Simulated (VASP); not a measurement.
# LuN in VASP 6.6.1, single-point calculation

INCAR

```
GGA = PE
NBANDS = 14
NSW = 0
ISMEAR = -1
IBRION = -1
LASPH = .TRUE.
LCHARG = .FALSE.
SIGMA = 0.02
ISPIN = 2
ISIF = 2
MAGMOM = -2 2
LWAVE = .FALSE.
NELM = 65
LREAL = .FALSE.
PREC = Accurate
ENCUT = 520
EDIFF = 1E-7
```

KPOINTS

```
KPOINTS created by Atomic Simulation Environment
0
Gamma
10 10 10
0 0 0
```

POSCAR

```
Lu N
 1.0000000000000000
     0.0000000000000000    2.4347631184999998    2.4347631184999998
     2.4347631184999998    0.0000000000000000    2.4347631184999998
     2.4347631184999998    2.4347631184999998    0.0000000000000000
 Lu  N
   1   1
Cartesian
  0.0000000000000000  0.0000000000000000  0.0000000000000000
  2.4347631184999994  2.4347631184999994  2.4347631184999994
```

The recommended PBE PAW datasets give the neutral cell 14 valence electrons.

Command

```
mpirun -np 1 vasp_std
```

OSZICAR

```
N       E                     dE             d eps       ncg     rms          rms(c)
DAV:   1     0.455713747051E+02    0.45571E+02   -0.65761E+03  3876   0.117E+03
DAV:   2    -0.145257609588E+02   -0.60097E+02   -0.55480E+02  4508   0.432E+02
DAV:   3    -0.171912015088E+02   -0.26654E+01   -0.26512E+01  3738   0.753E+01
DAV:   4    -0.172059177212E+02   -0.14716E-01   -0.14710E-01  3822   0.329E+00
DAV:   5    -0.172060620332E+02   -0.14431E-03   -0.14431E-03  3490   0.258E-01    0.262E+01
DAV:   6    -0.164818259793E+02    0.72424E+00   -0.91999E+00  4230   0.275E+01    0.212E+01
DAV:   7    -0.164777745939E+02    0.40514E-02   -0.51413E-01  3962   0.714E+00    0.135E+01
DAV:   8    -0.164802284728E+02   -0.24539E-02   -0.79843E-02  4046   0.362E+00    0.260E+00
DAV:   9    -0.164771697184E+02    0.30588E-02   -0.11343E-02  3950   0.870E-01    0.729E-01
DAV:  10    -0.164765714305E+02    0.59829E-03   -0.69296E-04  4130   0.357E-01    0.180E-01
DAV:  11    -0.164766025581E+02   -0.31128E-04   -0.25325E-04  3922   0.169E-01    0.669E-02
DAV:  12    -0.164766587793E+02   -0.56221E-04   -0.68762E-05  3914   0.869E-02    0.199E-02
DAV:  13    -0.164766595681E+02   -0.78878E-06   -0.32224E-06  3892   0.205E-02    0.107E-02
DAV:  14    -0.164766596028E+02   -0.34667E-07   -0.82408E-07  3938   0.749E-03
   1 F= -.16476660E+02 E0= -.16476660E+02  d E =-.140410E-06  mag=     0.0000
```

It converged. Results: pressure -11.2 GPa; magnetic moment of the cell 0.00 μB.

On sound settings PBE gives a gap of 0.39 eV on its mesh and a pressure of -11.2 GPa for the intended cell.

The run took about 35 s on one core of a shared host (Intel Xeon Platinum 8488C) and held 0.2 GiB at most.
